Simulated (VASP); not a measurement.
# NdAl (Pm-3m) in VASP: electric field gradients with PBEsol

Aim: the electric field gradients of NdAl with PBEsol.

All numbers are computed with VASP 6.6.1; they aren't measurements. Logs are shortened: lines on timing, memory, paths and dates and some standing lists are left out, and cuts for length are marked.

## (1) The cell of the first run

It takes space group Pm-3m (No. 221, cubic). The conventional cell has a = 3.680 Å, b = 3.680 Å, c = 3.680 Å, α = 90.00°, β = 90.00°, γ = 90.00°. Nd (site symmetry m-3m) has 8 Al at 3.19 Å and 6 Nd at 3.68 Å within 4.2 Å. Within 4.2 Å of Al (site symmetry m-3m) lie 8 Nd at 3.19 Å and 6 Al at 3.68 Å.

## (2) Electric field gradients, PBEsol, collinear spin, ferromagnetic start (24.91 Å³/atom)

The input, INCAR:

```
SYSTEM = NdAl
ALGO = Normal ; EDIFF = 1E-8
ENCUT = 520 ; GGA = PS
ISIF = 2 ; ISMEAR = -1
ISPIN = 2 ; LASPH = .True.
LCHARG = .False. ; LEFG = .True.
LMAXMIX = 6 ; LORBIT = 11
LREAL = .False. ; LWAVE = .False.
MAGMOM = 3 0 ; NBANDS = 20
NELM = 150 ; PREC = Accurate
SIGMA = 0.05
```

The input, KPOINTS:

```
k-points
0
Gamma
  11 11 11
  0 0 0
```

The input, POSCAR:

```
NdAl
1.0
    3.6795884149      0.0000000000      0.0000000000
    0.0000000000      3.6795884149      0.0000000000
    0.0000000000      0.0000000000      3.6795884149
Nd Al
1 1
Direct
    0.5000000000      0.5000000000      0.5000000000
    0.0000000000      0.0000000000      0.0000000000
```

Potentials or basis: VASP PAW PBE potentials, release 64 (Nd, Al).

Started as:

```bash
$ cat potpaw_PBE.64/Nd/POTCAR potpaw_PBE.64/Al/POTCAR > POTCAR
$ mpirun -np 1 vasp_std > vasp.out
```

OUTCAR:

```text
SYSTEM = NdAl
   EDIFF = 1E-8
   ENCUT = 520
   GGA = PS
   ISIF = 2
   ISMEAR = -1
   ISPIN = 2
   LASPH = .True.
   LORBIT = 11
   LREAL = .False.
   NELM = 150
   PREC = Accurate

 ion  position               nearest neighbor table
   1  0.500  0.500  0.500-   2 3.19   2 3.19   2 3.19   2 3.19   2 3.19   2 3.19   2 3.19   2 3.19

   2  0.000  0.000  0.000-   1 3.19   1 3.19   1 3.19   1 3.19   1 3.19   1 3.19   1 3.19   1 3.19

  LATTYP: Found a simple cubic cell.
 ALAT       =     3.6795884149

  Lattice vectors:

 A1 = (   3.6795884149,   0.0000000000,   0.0000000000)
 A2 = (   0.0000000000,   3.6795884149,   0.0000000000)
 A3 = (   0.0000000000,   0.0000000000,   3.6795884149)

Analysis of symmetry for initial positions (statically):
=====================================================================
 Subroutine PRICEL returns:
 Original cell was already a primitive cell.

 Routine SETGRP: Setting up the symmetry group for a
 simple cubic supercell.

 Subroutine GETGRP returns: Found 48 space group operations
 (whereof 48 operations were pure point group operations)
 out of a pool of 48 trial point group operations.

The static configuration has the point symmetry O_h .

Analysis of symmetry for dynamics (positions and initial velocities):
=====================================================================
 Subroutine PRICEL returns:
 Original cell was already a primitive cell.

 Routine SETGRP: Setting up the symmetry group for a
 simple cubic supercell.

 Subroutine GETGRP returns: Found 48 space group operations
 (whereof 48 operations were pure point group operations)
 out of a pool of 48 trial point group operations.

The dynamic configuration has the point symmetry O_h .

Analysis of structural, dynamic, and magnetic symmetry:
=====================================================================
 Subroutine PRICEL returns:
 Original cell was already a primitive cell.

 Routine SETGRP: Setting up the symmetry group for a
 simple cubic supercell.

[... 166 lines left out ...]
      4     -12.5994      1.00000
      5      -1.5004      1.00000
      6       4.6949      1.00000
[... 541 lines left out ...]
     19      12.2272      0.00000
     20      12.4071      0.00000

 [... further k-points ...]

 spin component 2

 k-point     1 :       0.0000    0.0000    0.0000
  band No.  band energies     occupation
      1     -30.1012      1.00000
      2     -11.4162      1.00000
      3     -11.4162      1.00000
      4     -11.4162      1.00000
      5      -1.2555      1.00000
      6       5.2765      0.94948
[... 541 lines left out ...]
     19      12.7840      0.00000
     20      12.8845      0.00000

 [... further k-points ...]

------------------------ aborting loop because EDIFF is reached ----------------------------------------

  FORCE on cell =-STRESS in cart. coord.  units (eV):
  Direction    XX          YY          ZZ          XY          YZ          ZX
  --------------------------------------------------------------------------------------
  -------------------------------------------------------------------------------------
  Total       -0.3803458     -0.3803458     -0.3803458      0.0000000      0.0000000     -0.0000000
  in kB      -12.2318312    -12.2318312    -12.2318312      0.0000000      0.0000000     -0.0000000
  external PRESSURE =     -12.2318312 kB  Pullay stress =       0.0000000 kB

 VOLUME and BASIS-vectors are now :
 -----------------------------------------------------------------------------
  energy-cutoff  :      520.00
  volume of cell :       49.82
      direct lattice vectors                 reciprocal lattice vectors
     3.679588415  0.000000000  0.000000000     0.271769526  0.000000000  0.000000000
     0.000000000  3.679588415  0.000000000     0.000000000  0.271769526  0.000000000
     0.000000000  0.000000000  3.679588415     0.000000000  0.000000000  0.271769526

 POSITION                                       TOTAL-FORCE (eV/Angst)
 -----------------------------------------------------------------------------------
      1.83979      1.83979      1.83979         0.000000      0.000000      0.000000
      0.00000      0.00000      0.00000         0.000000      0.000000      0.000000
 -----------------------------------------------------------------------------------
    total drift:                                0.000000      0.000000      0.000000

  FREE ENERGIE OF THE ION-ELECTRON SYSTEM (eV)
  ---------------------------------------------------
  free  energy   TOTEN  =       -11.5877190386 eV

  energy  without entropy=      -11.5105767795  energy(sigma->0) =      -11.54914791

 Electric field gradients (V/A^2)
---------------------------------------------------------------------
 ion       V_xx      V_yy      V_zz      V_xy      V_xz      V_yz
---------------------------------------------------------------------
   1       0.000    -0.000    -0.000     0.000    -0.000    -0.000
   2      -0.000    -0.000     0.000     0.000    -0.000    -0.000
---------------------------------------------------------------------

 Electric field gradients after diagonalization (V/A^2)
 (convention: |V_zz| > |V_xx| > |V_yy|)
----------------------------------------------------------------------
 ion       V_xx      V_yy      V_zz     asymmetry (V_yy - V_xx)/ V_zz
----------------------------------------------------------------------
   1      -0.000    -0.000     0.000       0.281
   2      -0.000     0.000    -0.000      -0.914
----------------------------------------------------------------------

           NMR quadrupolar parameters

 Cq : quadrupolar parameter    Cq=e*Q*V_zz/h
 eta: asymmetry parameters     (V_yy - V_xx)/ V_zz
 Q  : nuclear electric quadrupole moment in mb (millibarn)
----------------------------------------------------------------------
 ion       Cq(MHz)       eta       Q (mb)
----------------------------------------------------------------------
   1       0.000       0.281       1.000
   2      -0.000      -0.914       1.000
----------------------------------------------------------------------

 total charge

# of ion       s       p       d       f       tot
--------------------------------------------------
    1        1.992   5.381   0.554   3.239  11.166
    2        0.469   0.327   0.000   0.000   0.795
--------------------------------------------------
tot          2.461   5.707   0.554   3.239  11.961

 magnetization (x)

# of ion       s       p       d       f       tot
--------------------------------------------------
    1       -0.006  -0.108   0.101   3.153   3.140
    2       -0.008   0.010   0.000   0.000   0.001
--------------------------------------------------
tot         -0.015  -0.098   0.101   3.153   3.142
```

OSZICAR:

```text
N       E                     dE             d eps       ncg     rms          rms(c)
DAV:   1     0.101207911359E+03    0.10121E+03   -0.63871E+03  5724   0.185E+03
DAV:   2     0.100045270223E+01   -0.10021E+03   -0.89421E+02  6984   0.259E+02
DAV:   3    -0.120235277473E+02   -0.13024E+02   -0.12514E+02  7520   0.117E+02
[... 15 lines left out ...]
DAV:  19    -0.115877188567E+02   -0.66718E-06   -0.55356E-06  7424   0.300E-02    0.113E-02
DAV:  20    -0.115877190233E+02   -0.16662E-06   -0.15782E-06  7544   0.125E-02    0.423E-03
DAV:  21    -0.115877190146E+02    0.87050E-08   -0.17787E-07  7800   0.426E-03    0.168E-03
DAV:  22    -0.115877190304E+02   -0.15789E-07   -0.97593E-09  3680   0.123E-03    0.920E-04
DAV:  23    -0.115877190386E+02   -0.82591E-08   -0.44735E-09  3400   0.108E-03
   1 F= -.11587719E+02 E0= -.11549148E+02  d E =-.771423E-01  mag=     3.6564
```

Run time: 3.6 min. Hardware: 1 thread of Intel Xeon Platinum 8259CL at 2.50GHz (Skylake/Cascade Lake), shared host; peak memory 0.24 GiB.

Results:

| Quantity | Value |
| --- | --- |
| Free energy | -11.5877 eV |
| Pressure | -1.2 GPa |
| Net moment | 3.66 μB per cell |
| Site moments | Nd +3.14; Al +0.00 μB |
| Largest electric field gradient by atom | zero within the noise of the run |
| Valence electrons inside the program's atomic spheres | Nd 11.17; Al 0.80 |

Caveat: the magnetic or orbital state may not be the lowest; the PAW data sets were made with another functional, which shifts forces and pressure a little; semilocal functionals describe open f shells poorly, which spoils levels, moments and volumes. The state reached can hang on the start; a lower one may exist.
